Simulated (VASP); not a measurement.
# TiOs (Pm-3m) in VASP: notebook

The runs below take TiOs through single point, relaxation of cell and atoms, with BLYP+D3(BJ), LDA, PBEsol+D3(BJ).

Everything below comes from runs of VASP 6.6.1. Logs are shortened: lines on timing, memory, paths and dates and some standing lists are left out, and cuts for length are marked.

## Step 1: The cell of the first run

Symmetry: Pm-3m, No. 221, cubic system. Conventional cell: a = 3.056 Å, b = 3.056 Å, c = 3.056 Å, α = 90.00°, β = 90.00°, γ = 90.00°. Ti (site symmetry m-3m) has 8 Os at 2.65 Å and 6 Ti at 3.06 Å within 3.5 Å. Os (site symmetry m-3m) has 8 Ti at 2.65 Å and 6 Os at 3.06 Å within 3.5 Å.

## Step 2: Single point, BLYP+D3(BJ)

The input, INCAR:

```
SYSTEM = TiOs
AGGAC = 1.0
AGGAX = 1.0
ALDAC = 0.0
ALDAX = 1.0
ALGO = Normal
EDIFF = 1E-6
ENCUT = 520
GGA = B5
ISIF = 2
ISMEAR = -1
IVDW = 12
LASPH = .TRUE.
LCHARG = .FALSE.
LREAL = .FALSE.
LWAVE = .FALSE.
NBANDS = 17
NELM = 100
PREC = Accurate
SIGMA = 0.1
VDW_A1 = 0.4298
VDW_A2 = 4.2359
VDW_S6 = 1.0
VDW_S8 = 2.6996
```

The input, KPOINTS:

```
k-points
0
G
  10 10 10
  0 0 0
```

The input, POSCAR:

```
TiOs
1.0
    3.0561989365      0.0000000000      0.0000000000
    0.0000000000      3.0561989365      0.0000000000
    0.0000000000      0.0000000000      3.0561989365
Ti Os
1 1
Direct
    0.5000000000      0.5000000000      0.5000000000
    0.0000000000      0.0000000000      0.0000000000
```

Potentials or basis: VASP PAW PBE potentials, release 64 (Ti_sv, Os).

Command:

```
cat potpaw_PBE.64/Ti_sv/POTCAR potpaw_PBE.64/Os/POTCAR > POTCAR
mpirun -np 1 vasp_std > vasp.out
```

OUTCAR:

```text
SYSTEM = TiOs
   EDIFF = 1E-6
   ENCUT = 520
   GGA = B5
   ISIF = 2
   ISMEAR = -1
   IVDW = 12
   LASPH = .TRUE.
   LREAL = .FALSE.
   NELM = 100
   PREC = Accurate
 IVDW          = 12

 ion  position               nearest neighbor table
   1  0.500  0.500  0.500-   2 2.65   2 2.65   2 2.65   2 2.65   2 2.65   2 2.65   2 2.65   2 2.65

   2  0.000  0.000  0.000-   1 2.65   1 2.65   1 2.65   1 2.65   1 2.65   1 2.65   1 2.65   1 2.65

  LATTYP: Found a simple cubic cell.
 ALAT       =     3.0561989365

  Lattice vectors:

 A1 = (   3.0561989365,   0.0000000000,   0.0000000000)
 A2 = (   0.0000000000,   3.0561989365,   0.0000000000)
 A3 = (   0.0000000000,   0.0000000000,   3.0561989365)

Analysis of symmetry for initial positions (statically):
=====================================================================
 Subroutine PRICEL returns:
 Original cell was already a primitive cell.

 Routine SETGRP: Setting up the symmetry group for a
 simple cubic supercell.

 Subroutine GETGRP returns: Found 48 space group operations
 (whereof 48 operations were pure point group operations)
 out of a pool of 48 trial point group operations.

The static configuration has the point symmetry O_h .

Analysis of symmetry for dynamics (positions and initial velocities):
=====================================================================
 Subroutine PRICEL returns:
 Original cell was already a primitive cell.

 Routine SETGRP: Setting up the symmetry group for a
 simple cubic supercell.

 Subroutine GETGRP returns: Found 48 space group operations
 (whereof 48 operations were pure point group operations)
 out of a pool of 48 trial point group operations.

The dynamic configuration has the point symmetry O_h .

 Subroutine INISYM returns: Found 48 space group operations
 (whereof 48 operations are pure point group operations),
 and found     1 'primitive' translations

----------------------------------------------------------------------------------------

                                     Primitive cell

  volume of cell :      28.5460

  direct lattice vectors                    reciprocal lattice vectors
     3.056198936  0.000000000  0.000000000     0.327203831  0.000000000  0.000000000
     0.000000000  3.056198936  0.000000000     0.000000000  0.327203831  0.000000000
     0.000000000  0.000000000  3.056198936     0.000000000  0.000000000  0.327203831

  length of vectors
     3.056198936  3.056198936  3.056198936     0.327203831  0.327203831  0.327203831

  position of ions in fractional coordinates (direct lattice)
[... 72 lines left out ...]
   ICHARG =      2    charge: 1-file 2-atom 10-const
   ISPIN  =      1    spin polarized calculation?
   LNONCOLLINEAR =      F non collinear calculations
   LSORBIT =      F    spin-orbit coupling
   LASPH  =      T    aspherical Exc in radial PAW
   ENCUT  =  520.0 eV  38.22 Ry    6.18 a.u.   5.68  5.68  5.68*2*pi/ulx,y,z
   NELM   =    100;   NELMIN=  2; NELMDL= -5     # of ELM steps
   EDIFF  = 0.1E-05   stopping-criterion for ELM
   LREAL  =      F    real-space projection
[... 7 lines left out ...]
   TEBEG  =    0.0;   TEEND  =   0.0 temperature during run
   PSTRESS=    0.0 pullay stress
   NELECT =      20.0000    total number of electrons
   NUPDOWN=      -1.0000    fix difference up-down
   EMIN   =  10.00;   EMAX   =-10.00  energy-range for DOS
   EFERMI =   0.00;   METHOD = LEGACY
   ISMEAR =    -1;   SIGMA  =   0.10  broadening in eV -4-tet -1-fermi 0-gaus
   EFERMI_NEDOS =   21; number of points for ismear=-14 and -15
   IALGO  =     38    algorithm
   IMIX   =      4    mixing-type and parameters
     AMIX     =   0.40;   BMIX     =  1.00
     AMIX_MAG =   1.60;   BMIX_MAG =  1.00
  volume/ion in A,a.u.               =      14.27        96.32
  Fermi-wavevector in a.u.,A,eV,Ry     =   1.454018  2.747696 28.765019  2.114169
  Thomas-Fermi vector in A             =   2.571218
   LORBIT       =      0    0 simple, 1 ext, 2 COOP (PROOUT), +10 PAW based schemes
   GGA     = B5    functional components
   LHFCALC =     F    Hartree Fock is set to
   AEXX    =    0.0000 exact exchange contribution
   IVDW    =    12    specifies the selected vdW correction
   LEPSILON=     F    determine dielectric tensor
   LRPA    =     F    only Hartree local field effects (RPA)
 non-spin polarized calculation
  energy-cutoff  :      520.00
  volume of cell :       28.55
 maximum number of plane-waves:       804
 NGX is ok and might be reduce to    24
   NGX = 11   NGY = 11   NGZ = 11

 number of electron      20.0000007 magnetization

 Free energy of the ion-electron system (eV)
  ---------------------------------------------------
  ext. energy  EPLUGINS =         0.00000000
  ---------------------------------------------------
  free energy    TOTEN  =       -17.84591047 eV

  energy without entropy =      -17.83428854  energy(sigma->0) =      -17.84009951

 E-fermi :  10.3531     XC(G=0): -12.5809

 val. band max:       10.2970373697   @ k =   0.5000   0.1000   0.1000
 cond. band min:      10.5084637507   @ k =   0.4000   0.1000   0.1000
 fundamental gap:      0.2114263811
 Fermi energy:        10.3530921245

 k-point     1 :       0.0000    0.0000    0.0000
  band No.  band energies     occupation
      1     -46.5459      2.00000
      2     -22.8478      2.00000
      3     -22.8478      2.00000
      4     -22.8478      2.00000
      5       1.8256      2.00000
      6       4.8815      2.00000
[... 457 lines left out ...]
      4     -22.8637      2.00000
      5       3.8871      2.00000
      6       5.9691      2.00000
[... 9 lines left out ...]
     16      16.3093      0.00000
     17      22.5975      0.00000

 [... further k-points ...]

------------------------ aborting loop because EDIFF is reached ----------------------------------------

 Edisp (eV)   -3.24529

 E8    (eV) :    -2.4977

  FORCE on cell =-STRESS in cart. coord.  units (eV):
  Direction    XX          YY          ZZ          XY          YZ          ZX
  --------------------------------------------------------------------------------------
  -------------------------------------------------------------------------------------
  Total       0.25175     0.25175     0.25175    -0.00000    -0.00000     0.00000
  in kB      14.12975    14.12975    14.12975    -0.00000    -0.00000     0.00000
  external pressure =       14.13 kB  Pullay stress =        0.00 kB

 VOLUME and BASIS-vectors are now :
 -----------------------------------------------------------------------------
  energy-cutoff  :      520.00
  volume of cell :       28.55
      direct lattice vectors                 reciprocal lattice vectors
     3.056198936  0.000000000  0.000000000     0.327203831  0.000000000  0.000000000
     0.000000000  3.056198936  0.000000000     0.000000000  0.327203831  0.000000000
     0.000000000  0.000000000  3.056198936     0.000000000  0.000000000  0.327203831

 POSITION                                       TOTAL-FORCE (eV/Angst)
 -----------------------------------------------------------------------------------
      1.52810      1.52810      1.52810         0.000000      0.000000      0.000000
      0.00000      0.00000      0.00000         0.000000      0.000000      0.000000
 -----------------------------------------------------------------------------------
    total drift:                                0.000000      0.000000     -0.000000

  FREE ENERGIE OF THE ION-ELECTRON SYSTEM (eV)
  ---------------------------------------------------
  free  energy   TOTEN  =       -21.0912044888 eV

  energy  without entropy=      -21.0795825572  energy(sigma->0) =      -21.08539352
```

OSZICAR:

```text
N       E                     dE             d eps       ncg     rms          rms(c)
DAV:   1     0.176737765039E+03    0.17674E+03   -0.10427E+04  1976   0.136E+03
DAV:   2    -0.342727998563E+01   -0.18017E+03   -0.17271E+03  2015   0.384E+02
DAV:   3    -0.188946869791E+02   -0.15467E+02   -0.15213E+02  2950   0.103E+02
DAV:   4    -0.195105964793E+02   -0.61591E+00   -0.61366E+00  2269   0.163E+01
DAV:   5    -0.195328501430E+02   -0.22254E-01   -0.22246E-01  2462   0.256E+00    0.164E+01
DAV:   6    -0.185299706070E+02    0.10029E+01   -0.85539E+00  2007   0.299E+01    0.112E+01
DAV:   7    -0.180103102945E+02    0.51966E+00   -0.50184E+00  2705   0.178E+01    0.461E+00
DAV:   8    -0.178433304376E+02    0.16698E+00   -0.89702E-01  2017   0.935E+00    0.133E+00
DAV:   9    -0.178446811215E+02   -0.13507E-02   -0.59833E-02  2248   0.309E+00    0.355E-01
DAV:  10    -0.178458540896E+02   -0.11730E-02   -0.30300E-03  2540   0.503E-01    0.153E-01
DAV:  11    -0.178459426150E+02   -0.88525E-04   -0.35690E-04  2318   0.182E-01    0.378E-02
DAV:  12    -0.178459110239E+02    0.31591E-04   -0.55793E-05  2444   0.602E-02    0.118E-02
DAV:  13    -0.178459096496E+02    0.13743E-05   -0.43205E-06  1927   0.188E-02    0.604E-03
DAV:  14    -0.178459104732E+02   -0.82360E-06   -0.50421E-07  1013   0.608E-03
   1 F= -.21091204E+02 E0= -.21085394E+02  d E =-.116219E-01
```

Run time: 30 s. Hardware: 1 thread of Intel Xeon Platinum 8488C (Sapphire Rapids), shared host; peak memory 0.17 GiB.

Results:

```
Free energy                : -21.0912 eV
Pressure                   : 1.4 GPa
Band gap on the k mesh     : zero (band 10 reaches 11.50 eV, above the bottom of band 11 at 9.93 eV)
Dispersion energy per atom : -1.623 eV
```

Levels at points of the mesh, in eV from the Fermi level:
```
           k point  band 6  band 7  band 8  band 9  band 10  band 11  band 12  band 13  band 14  band 15
(0.00, 0.00, 0.00)   -5.47   -5.47   -1.51   -1.51    -1.51     1.78     1.78     3.59     3.59     3.59
(0.50, 0.00, 0.00)   -3.84   -3.29   -1.78   -1.78    -0.97    -0.22     0.51     0.51     1.78     1.99
(0.50, 0.50, 0.00)   -5.46   -3.38   -3.38    1.04     1.15     1.15     1.18     2.06     2.81     4.16
(0.50, 0.50, 0.50)   -3.79   -3.79   -1.65   -1.65    -1.65     1.30     1.30     2.89     2.89     6.86
```

Caveat: the PAW data sets were made with another functional, which shifts forces and pressure a little; spin-orbit coupling is left out, which moves the levels of the heavy elements; pairwise dispersion overbinds metals, which lowers pressure and volume.

## Step 3: Relaxation of cell and atoms, LDA

This run uses another cell than the first one, of 14.61 Å³/atom, 1.024 times its volume.

The input, INCAR:

```
SYSTEM = TiOs
  PREC = Accurate
  ENCUT = 600
  EDIFF = 1E-7
  ISMEAR = -1
  SIGMA = 0.1
  LREAL = .FALSE.
  LASPH = .TRUE.
  NELM = 100
  ALGO = Normal
  ISIF = 3
  LWAVE = .FALSE.
  LCHARG = .FALSE.
  GGA = CA
  IBRION = 2
  NSW = 60
  EDIFFG = -0.01
```

The input, KPOINTS:

```
Automatic mesh
0
G
  10 10 10
  0 0 0
```

The input, POSCAR:

```
TiOs
1.0
    3.0800000000      0.0000000000      0.0000000000
    0.0000000000      3.0800000000      0.0000000000
    0.0000000000      0.0000000000      3.0800000000
Ti Os
1 1
Direct
    0.5000000000      0.5000000000      0.5000000000
    0.0000000000      0.0000000000      0.0000000000
```

Potentials or basis: VASP PAW LDA potentials, release 64 (Ti_sv, Os).

Command:

```
cat potpaw_LDA.64/Ti_sv/POTCAR potpaw_LDA.64/Os/POTCAR > POTCAR
mpirun -np 1 vasp_std > vasp.out
```

OUTCAR:

```text
SYSTEM = TiOs
   PREC = Accurate
   ENCUT = 600
   EDIFF = 1E-7
   ISMEAR = -1
   LREAL = .FALSE.
   LASPH = .TRUE.
   NELM = 100
   ISIF = 3
   GGA = CA
   IBRION = 2
   NSW = 60
   EDIFFG = -0.01

 ion  position               nearest neighbor table
   1  0.500  0.500  0.500-   2 2.67   2 2.67   2 2.67   2 2.67   2 2.67   2 2.67   2 2.67   2 2.67

   2  0.000  0.000  0.000-   1 2.67   1 2.67   1 2.67   1 2.67   1 2.67   1 2.67   1 2.67   1 2.67

  LATTYP: Found a simple cubic cell.
 ALAT       =     3.0800000000

  Lattice vectors:

 A1 = (   3.0800000000,   0.0000000000,   0.0000000000)
 A2 = (   0.0000000000,   3.0800000000,   0.0000000000)
 A3 = (   0.0000000000,   0.0000000000,   3.0800000000)

Analysis of symmetry for initial positions (statically):
=====================================================================
 Subroutine PRICEL returns:
 Original cell was already a primitive cell.

 Routine SETGRP: Setting up the symmetry group for a
 simple cubic supercell.

 Subroutine GETGRP returns: Found 48 space group operations
 (whereof 48 operations were pure point group operations)
 out of a pool of 48 trial point group operations.

The static configuration has the point symmetry O_h .

Analysis of symmetry for dynamics (positions and initial velocities):
=====================================================================
 Subroutine PRICEL returns:
 Original cell was already a primitive cell.

 Routine SETGRP: Setting up the symmetry group for a
 simple cubic supercell.

 Subroutine GETGRP returns: Found 48 space group operations
 (whereof 48 operations were pure point group operations)
 out of a pool of 48 trial point group operations.

The dynamic configuration has the point symmetry O_h .

 Subroutine INISYM returns: Found 48 space group operations
 (whereof 48 operations are pure point group operations),
 and found     1 'primitive' translations

----------------------------------------------------------------------------------------

[... 128 lines left out ...]
 NGX is ok and might be reduce to    28
   NGX = 13   NGY = 13   NGZ = 13

--------------------------------------- Ionic step        1  -------------------------------------------

 number of electron      19.9999996 magnetization

 Free energy of the ion-electron system (eV)
  ---------------------------------------------------
  ext. energy  EPLUGINS =         0.00000000
  ---------------------------------------------------
  free energy    TOTEN  =       -22.66736175 eV

  energy without entropy =      -22.65501285  energy(sigma->0) =      -22.66118730

------------------------ aborting loop because EDIFF is reached ----------------------------------------

  FORCE on cell =-STRESS in cart. coord.  units (eV):
  Direction    XX          YY          ZZ          XY          YZ          ZX
  --------------------------------------------------------------------------------------
  -------------------------------------------------------------------------------------
  Total       -1.8203656     -1.8203656     -1.8203656     -0.0000000     -0.0000000      0.0000000
  in kB      -99.8198803    -99.8198803    -99.8198803     -0.0000000     -0.0000000      0.0000000
  external PRESSURE =     -99.8198803 kB  Pullay stress =       0.0000000 kB
[... 23 lines left out ...]
--------------------------------------- Ionic step        2  -------------------------------------------

 number of electron      19.9999998 magnetization

 E-fermi :  11.1330     XC(G=0): -14.0592

 val. band max:       11.0913894507   @ k =   0.5000   0.5000   0.2000
 cond. band min:      11.1866592958   @ k =   0.3000   0.0000   0.0000
 fundamental gap:      0.0952698451
 Fermi energy:        11.1330236802

 k-point     1 :       0.0000    0.0000    0.0000
  band No.  band energies     occupation
      1     -44.9332      2.00000
      2     -21.4362      2.00000
      3     -21.4362      2.00000
      4     -21.4362      2.00000
      5       2.0311      2.00000
      6       4.7663      2.00000
      7       4.7663      2.00000
      8       9.5374      2.00000
      9       9.5374      2.00000
     10       9.5374      2.00000
     11      13.2142      0.00000
     12      13.2142      0.00000
     13      15.5184      0.00000
     14      15.5184      0.00000
[... 462 lines left out ...]
--------------------------------------- Ionic step        4  -------------------------------------------

 number of electron      20.0000003 magnetization

 Free energy of the ion-electron system (eV)
  ---------------------------------------------------
  ext. energy  EPLUGINS =         0.00000000
  ---------------------------------------------------
  free energy    TOTEN  =       -22.70272839 eV

  energy without entropy =      -22.69119073  energy(sigma->0) =      -22.69695956

 E-fermi :   9.7946     XC(G=0): -13.5234

 val. band max:        9.7452107727   @ k =   0.5000   0.1000   0.1000
 cond. band min:       9.9397194328   @ k =   0.3000   0.0000   0.0000
 fundamental gap:      0.1945086601
 Fermi energy:         9.7946387025

 k-point     1 :       0.0000    0.0000    0.0000
  band No.  band energies     occupation
      1     -46.4771      2.00000
      2     -22.9989      2.00000
      3     -22.9989      2.00000
      4     -22.9989      2.00000
      5       1.1276      2.00000
      6       4.1974      2.00000
      7       4.1974      2.00000
      8       8.3529      2.00000
      9       8.3529      2.00000
     10       8.3530      2.00000
     11      11.6422      0.00000
     12      11.6422      0.00000
     13      13.6152      0.00000
     14      13.6152      0.00000
[... 420 lines left out ...]
  FREE ENERGIE OF THE ION-ELECTRON SYSTEM (eV)
  ---------------------------------------------------
  free  energy   TOTEN  =       -22.7027283930 eV

  energy  without entropy=      -22.6911907330  energy(sigma->0) =      -22.69695956

 reached required accuracy - stopping structural energy minimisation
```

CONTCAR:

```text
TiOs
   1.00000000000000
     3.0411467340442626   -0.0000000000000000    0.0000000000000000
    -0.0000000000000000    3.0411467340442626    0.0000000000000000
    -0.0000000000000000   -0.0000000000000000    3.0411467340442626
  Ti              Os
     1     1
Direct
     0.5000000000000000    0.5000000000000000    0.5000000000000000
     0.0000000000000000    0.0000000000000000    0.0000000000000000

  0.00000000E+00  0.00000000E+00  0.00000000E+00
  0.00000000E+00  0.00000000E+00  0.00000000E+00
```

It took 99 s on 1 thread of Intel Xeon Platinum 8488C (Sapphire Rapids), shared host; peak memory 0.17 GiB.

Results:

| Property | Result |
| --- | --- |
| Free energy | -22.7027 eV |
| Relaxed volume | 14.06 Å³/atom |
| Relaxed cell | a = 3.041 Å, b = 3.041 Å, c = 3.041 Å, α = 90.00°, β = 90.00°, γ = 90.00° |
| Space group after relaxing (to 0.05 Å) | Pm-3m (No. 221) |
| Energy gained by relaxing | 17.7 meV/atom |
| Ionic steps | 4 |
| Pressure after relaxing | -0.1 GPa |
| Band gap on the k mesh | zero (band 10 reaches 10.88 eV, above the bottom of band 11 at 9.42 eV) |

Step by step:
```tsv
step	energy change (eV)	largest force (eV/Å)	pressure (GPa)	volume (Å³)
1	0.0000	0.0000	-9.98	29.22
2	0.2146	0.0000	33.74	25.54
3	-0.0353	0.0000	-0.40	28.16
4	-0.0354	0.0000	-0.06	28.13
```

Final structure:
```xyz
2
Lattice="3.0411 0.0000 0.0000 0.0000 3.0411 0.0000 0.0000 0.0000 3.0411" Properties=species:S:1:pos:R:3 pbc="T T T"
Ti    1.5206    1.5206    1.5206
Os    0.0000    0.0000    0.0000
```

Levels at points of the mesh, in eV from the Fermi level:
| k point | band 7 | band 8 | band 9 | band 10 | band 11 | band 12 | band 13 | band 14 |
| --- | --- | --- | --- | --- | --- | --- | --- | --- |
| (0.00, 0.00, 0.00) | -5.60 | -1.44 | -1.44 | -1.44 | 1.85 | 1.85 | 3.82 | 3.82 |
| (0.50, 0.00, 0.00) | -3.43 | -1.73 | -1.73 | -1.04 | -0.14 | 0.62 | 0.62 | 1.96 |
| (0.50, 0.50, 0.00) | -3.37 | -3.37 | 1.09 | 1.09 | 1.12 | 1.22 | 2.17 | 2.97 |
| (0.50, 0.50, 0.50) | -3.80 | -1.64 | -1.64 | -1.64 | 1.34 | 1.34 | 3.06 | 3.06 |

Caveat: spin-orbit coupling is left out, which moves the levels of the heavy elements. LDA usually gives volumes a few per cent too small.

[end of part 1 of 2]
